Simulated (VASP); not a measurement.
# NaMgF3 (P4/mmm) in VASP: a series of runs, part 2 of 2

VASP 6.6.1. The steps go on from the part before.

## (4) Single point, PBEsol

Input file INCAR:

```
PREC = Accurate ; ENCUT = 520
EDIFF = 1E-6 ; ISMEAR = 0
SIGMA = 0.05 ; LREAL = F
LASPH = T ; NELM = 60
ALGO = Normal ; ISIF = 2
LWAVE = F ; LCHARG = F
GGA = PS ; NBANDS = 23
```

Input file KPOINTS:

```
regular mesh
0
Gamma
  6 6 6
```

Input file POSCAR:

```
NaMgF3
1.0
    3.7178818433      0.0000000000      0.0000000000
    0.0000000000      3.7178818433      0.0000000000
    0.0000000000      0.0000000000      4.4614582120
Na Mg F
1 1 3
Direct
    0.0000000000      0.0000000000      0.0000000000
    0.5000000000      0.5000000000      0.5000000000
    0.5000000000      0.5000000000      0.0000000000
    0.5000000000      0.0000000000      0.5000000000
    0.0000000000      0.5000000000      0.5000000000
```

Potentials or basis: VASP PAW PBE potentials, release 64 (Na_pv, Mg, F).

Started as:

```bash
cat potpaw_PBE.64/Na_pv/POTCAR potpaw_PBE.64/Mg/POTCAR potpaw_PBE.64/F/POTCAR > POTCAR
mpirun -np 1 vasp_std > vasp.out
```

OUTCAR:

```text
PREC = Accurate
   ENCUT = 520
   EDIFF = 1E-6
   ISMEAR = 0
   LREAL = F
   LASPH = T
   NELM = 60
   ISIF = 2
   GGA = PS

 ion  position               nearest neighbor table
   1  0.000  0.000  0.000-
   2  0.500  0.500  0.500-   4 1.86   5 1.86   4 1.86   5 1.86   3 2.23   3 2.23
   3  0.500  0.500  0.000-   2 2.23   2 2.23
   4  0.500  0.000  0.500-   2 1.86   2 1.86
   5  0.000  0.500  0.500-   2 1.86   2 1.86

  LATTYP: Found a simple tetragonal cell.
 ALAT       =     3.7178818433
 C/A-ratio  =     1.2000000000

  Lattice vectors:

 A1 = (   3.7178818433,   0.0000000000,   0.0000000000)
 A2 = (   0.0000000000,   3.7178818433,   0.0000000000)
 A3 = (   0.0000000000,   0.0000000000,   4.4614582120)

Analysis of symmetry for initial positions (statically):
=====================================================================
 Subroutine PRICEL returns:
 Original cell was already a primitive cell.

 Routine SETGRP: Setting up the symmetry group for a
 simple tetragonal supercell.

 Subroutine GETGRP returns: Found 16 space group operations
 (whereof 16 operations were pure point group operations)
 out of a pool of 16 trial point group operations.

The static configuration has the point symmetry D_4h.

Analysis of symmetry for dynamics (positions and initial velocities):
=====================================================================
 Subroutine PRICEL returns:
 Original cell was already a primitive cell.

 Routine SETGRP: Setting up the symmetry group for a
 simple tetragonal supercell.

 Subroutine GETGRP returns: Found 16 space group operations
 (whereof 16 operations were pure point group operations)
 out of a pool of 16 trial point group operations.

The dynamic configuration has the point symmetry D_4h.

 Subroutine INISYM returns: Found 16 space group operations
 (whereof 16 operations are pure point group operations),
 and found     1 'primitive' translations

----------------------------------------------------------------------------------------

                                     Primitive cell

  volume of cell :      61.6692

  direct lattice vectors                    reciprocal lattice vectors
     3.717881843  0.000000000  0.000000000     0.268970355  0.000000000  0.000000000
     0.000000000  3.717881843  0.000000000     0.000000000  0.268970355  0.000000000
     0.000000000  0.000000000  4.461458212     0.000000000  0.000000000  0.224141963

  length of vectors
     3.717881843  3.717881843  4.461458212     0.268970355  0.268970355  0.224141963

  position of ions in fractional coordinates (direct lattice)
     0.000000000  0.000000000  0.000000000
     0.500000000  0.500000000  0.500000000
     0.500000000  0.500000000  0.000000000
     0.500000000  0.000000000  0.500000000
     0.000000000  0.500000000  0.500000000

  ion indices of the primitive-cell ions
   primitive index   ion index
                 1           1
                 2           2
                 3           3
                 4           4
[... 22 lines left out ...]

 Subroutine IBZKPT returns following result:
 ===========================================

 Found     40 irreducible k-points:

 Following reciprocal coordinates:
            Coordinates               Weight
  0.000000  0.000000  0.000000      1.000000
  0.166667  0.000000  0.000000      4.000000
  0.333333  0.000000  0.000000      4.000000
  0.500000  0.000000  0.000000      2.000000
  0.166667  0.166667  0.000000      4.000000
  0.333333  0.166667  0.000000      8.000000
[... 16 lines left out ...]
  0.333333  0.000000  0.333333      8.000000
  0.500000  0.000000  0.333333      4.000000
 [... further k-points ...]
   k-points           NKPTS =     40   k-points in BZ     NKDIM =     40   number of bands    NBANDS=     23
   number of dos      NEDOS =    301   number of ions     NIONS =      5
   total plane-waves  NPLWV =  28224
   dimension x,y,z NGX =    28 NGY =   28 NGZ =   36
   dimension x,y,z NGXF=    56 NGYF=   56 NGZF=   72
   ions per type =               1   1   3
   NGX,Y,Z   is equivalent  to a cutoff of  12.52, 12.52, 13.41 a.u.
   NGXF,Y,Z  is equivalent  to a cutoff of  25.04, 25.04, 26.83 a.u.
 SYSTEM =  unknown system
   PREC   = accura    normal or accurate (medium, high low for compatibility)
   ISTART =      0    job   : 0-new  1-cont  2-samecut
   ICHARG =      2    charge: 1-file 2-atom 10-const
   ISPIN  =      1    spin polarized calculation?
   LNONCOLLINEAR =      F non collinear calculations
   LSORBIT =      F    spin-orbit coupling
   LASPH  =      T    aspherical Exc in radial PAW
   ENCUT  =  520.0 eV  38.22 Ry    6.18 a.u.   6.91  6.91  8.30*2*pi/ulx,y,z
   NELM   =     60;   NELMIN=  2; NELMDL= -5     # of ELM steps
   EDIFF  = 0.1E-05   stopping-criterion for ELM
   LREAL  =      F    real-space projection
   EDIFFG = 0.1E-04   stopping-criterion for IOM
   NSW    =      0    number of steps for IOM
   IBRION =     -1    ionic relax: 0-MD 1-quasi-New 2-CG
   NFREE  =      0    steps in history (QN), initial steepest desc. (CG)
   ISIF   =      2    stress and relaxation
   ISYM   =      2    0-nonsym 1-usesym 2-fastsym
   POTIM  = 0.5000    time-step for ionic-motion
   TEBEG  =    0.0;   TEEND  =   0.0 temperature during run
   PSTRESS=    0.0 pullay stress
   NELECT =      30.0000    total number of electrons
   NUPDOWN=      -1.0000    fix difference up-down
   EMIN   =  10.00;   EMAX   =-10.00  energy-range for DOS
   EFERMI =   0.00;   METHOD = LEGACY
   ISMEAR =     0;   SIGMA  =   0.05  broadening in eV -4-tet -1-fermi 0-gaus
   EFERMI_NEDOS =   21; number of points for ismear=-14 and -15
   IALGO  =     38    algorithm
   IMIX   =      4    mixing-type and parameters
     AMIX     =   0.40;   BMIX     =  1.00
     AMIX_MAG =   1.60;   BMIX_MAG =  1.00
  volume/ion in A,a.u.               =      12.33        83.23
  Fermi-wavevector in a.u.,A,eV,Ry     =   1.287536  2.433090 22.555030  1.657748
  Thomas-Fermi vector in A             =   2.419544
   LORBIT       =      0    0 simple, 1 ext, 2 COOP (PROOUT), +10 PAW based schemes
   GGA     = PS    functional components
   LHFCALC =     F    Hartree Fock is set to
   AEXX    =    0.0000 exact exchange contribution
   IVDW    =     0    specifies the selected vdW correction
   LEPSILON=     F    determine dielectric tensor
   LRPA    =     F    only Hartree local field effects (RPA)
 non-spin polarized calculation
 Gauss-broadening in eV      SIGMA  =   0.05
  energy-cutoff  :      520.00
  volume of cell :       61.67
 maximum number of plane-waves:      1682
 NGX is ok and might be reduce to    28
   NGX = 13   NGY = 13   NGZ = 17

 number of electron      29.9999943 magnetization

 Free energy of the ion-electron system (eV)
  ---------------------------------------------------
  ext. energy  EPLUGINS =         0.00000000
  ---------------------------------------------------
  free energy    TOTEN  =       -24.62624911 eV

  energy without entropy =      -24.62624911  energy(sigma->0) =      -24.62624911

 E-fermi :  -1.3337     XC(G=0):  -9.3272

 val. band max:       -1.5570074253   @ k =   0.5000   0.5000   0.5000
 cond. band min:       4.0074181998   @ k =   0.0000   0.0000   0.0000
 fundamental gap:      5.5644256252
 Fermi energy:        -1.3336767363

 k-point     1 :       0.0000    0.0000    0.0000
  band No.  band energies     occupation
      1     -22.1461      2.00000
      2     -21.8155      2.00000
      3     -21.7880      2.00000
      4     -21.7880      2.00000
      5     -21.3152      2.00000
      6     -20.8776      2.00000
[... 613 lines left out ...]
     22      15.1203      0.00000
     23      15.7733      0.00000

 [... further k-points ...]

------------------------ aborting loop because EDIFF is reached ----------------------------------------

  FORCE on cell =-STRESS in cart. coord.  units (eV):
  Direction    XX          YY          ZZ          XY          YZ          ZX
  --------------------------------------------------------------------------------------
  -------------------------------------------------------------------------------------
  Total        2.3460983      2.3460983     -3.5051729      0.0000000      0.0000000      0.0000000
  in kB       60.9521156     60.9521156    -91.0651135      0.0000000      0.0000000      0.0000000
  external PRESSURE =      10.2797059 kB  Pullay stress =       0.0000000 kB

 VOLUME and BASIS-vectors are now :
 -----------------------------------------------------------------------------
  energy-cutoff  :      520.00
  volume of cell :       61.67
      direct lattice vectors                 reciprocal lattice vectors
     3.717881843  0.000000000  0.000000000     0.268970355  0.000000000  0.000000000
     0.000000000  3.717881843  0.000000000     0.000000000  0.268970355  0.000000000
     0.000000000  0.000000000  4.461458212     0.000000000  0.000000000  0.224141963

 POSITION                                       TOTAL-FORCE (eV/Angst)
 -----------------------------------------------------------------------------------
      0.00000      0.00000      0.00000         0.000000      0.000000      0.000000
      1.85894      1.85894      2.23073         0.000000      0.000000      0.000000
      1.85894      1.85894      0.00000         0.000000      0.000000      0.000000
      1.85894      0.00000      2.23073         0.000000      0.000000      0.000000
      0.00000      1.85894      2.23073         0.000000      0.000000      0.000000
 -----------------------------------------------------------------------------------
    total drift:                                0.000000      0.000000      0.000000

  FREE ENERGIE OF THE ION-ELECTRON SYSTEM (eV)
  ---------------------------------------------------
  free  energy   TOTEN  =       -24.6262491128 eV

  energy  without entropy=      -24.6262491128  energy(sigma->0) =      -24.62624911
```

OSZICAR:

```text
N       E                     dE             d eps       ncg     rms          rms(c)
DAV:   1     0.273545449363E+03    0.27355E+03   -0.15933E+04  1880   0.140E+03
DAV:   2    -0.590544937792E+01   -0.27945E+03   -0.26065E+03  2122   0.394E+02
DAV:   3    -0.263218226765E+02   -0.20416E+02   -0.20308E+02  2274   0.107E+02
DAV:   4    -0.266241024944E+02   -0.30228E+00   -0.30221E+00  1966   0.143E+01
DAV:   5    -0.266290740412E+02   -0.49715E-02   -0.49714E-02  2239   0.176E+00    0.814E+00
DAV:   6    -0.246868563615E+02    0.19422E+01   -0.63146E+00  2212   0.173E+01    0.272E+00
DAV:   7    -0.246441436458E+02    0.42713E-01   -0.77785E-02  2022   0.296E+00    0.166E+00
DAV:   8    -0.246255142983E+02    0.18629E-01   -0.44207E-02  2496   0.460E+00    0.165E-01
DAV:   9    -0.246260288943E+02   -0.51460E-03   -0.47969E-03  2293   0.711E-01    0.108E-01
DAV:  10    -0.246262495280E+02   -0.22063E-03   -0.88962E-04  2104   0.303E-01    0.146E-02
DAV:  11    -0.246262479213E+02    0.16067E-05   -0.80368E-05  2412   0.132E-01    0.622E-03
DAV:  12    -0.246262494368E+02   -0.15156E-05   -0.12241E-05  2115   0.257E-02    0.354E-03
DAV:  13    -0.246262491128E+02    0.32398E-06   -0.38970E-07  1214   0.943E-03
   1 F= -.24626249E+02 E0= -.24626249E+02  d E =-.143768E-11
```

Run time: 35 s. Hardware: 1 thread of Intel Xeon Platinum 8559C (Emerald Rapids), shared host; peak memory 0.2 GiB.

What came out:

```
Free energy            : -24.6262 eV
Pressure               : 1.0 GPa
Band gap on the k mesh : 5.56 eV, indirect (least direct gap 6.09 eV)
```

Stress tensor (GPa, compression positive):
```
 6.10  0.00  0.00
 0.00  6.10  0.00
 0.00  0.00 -9.11
```

Levels at points of the mesh, in eV from the valence-band top:
| k point | band 11 | band 12 | band 13 | band 14 | band 15 | band 16 | band 17 | band 18 | band 19 | band 20 |
| --- | --- | --- | --- | --- | --- | --- | --- | --- | --- | --- |
| (0.00, 0.00, 0.00) | -0.71 | -0.71 | -0.63 | -0.63 | -0.53 | 5.56 | 12.81 | 13.12 | 13.22 | 13.67 |
| (0.50, 0.00, 0.00) | -1.59 | -1.32 | -1.07 | -0.67 | -0.64 | 8.90 | 8.97 | 12.96 | 14.39 | 14.60 |
| (0.50, 0.50, 0.00) | -1.54 | -1.53 | -1.18 | -1.18 | 0.00 | 10.69 | 11.20 | 11.20 | 12.58 | 13.58 |
| (0.00, 0.00, 0.50) | -1.08 | -0.84 | -0.84 | -0.65 | -0.65 | 7.86 | 8.85 | 14.18 | 14.86 | 15.05 |
| (0.50, 0.00, 0.50) | -1.55 | -1.32 | -1.18 | -0.83 | -0.42 | 10.03 | 10.21 | 10.79 | 12.31 | 15.94 |
| (0.50, 0.50, 0.50) | -1.54 | -1.10 | -0.38 | -0.38 | 0.00 | 10.12 | 11.80 | 12.56 | 12.56 | 12.69 |

Caveat: the PAW data sets were made with another functional, which shifts forces and pressure a little.

## (5) The runs side by side

```tsv
cell	gap on the mesh (eV)	pressure (GPa)
a = 4.435, b = 4.435, c = 3.135 Å, 5 atoms	5.34	16.9
a = 4.171, b = 4.171, c = 3.545 Å, 5 atoms	5.80	0.8
a = 3.718, b = 3.718, c = 4.461 Å, 5 atoms	5.56	1.0
```

Alike in all rows: task single point; level PBEsol; potentials or basis VASP PAW PBE potentials, release 64 (Na_pv, Mg, F); no spin polarisation; k mesh 6 × 6 × 6; cutoff (eV) 520; smearing gaussian 0.05 eV.

Caveats: the PAW data sets were made with another functional, which shifts forces and pressure a little.

Absolute energies hang on the potentials; compare differences alone.
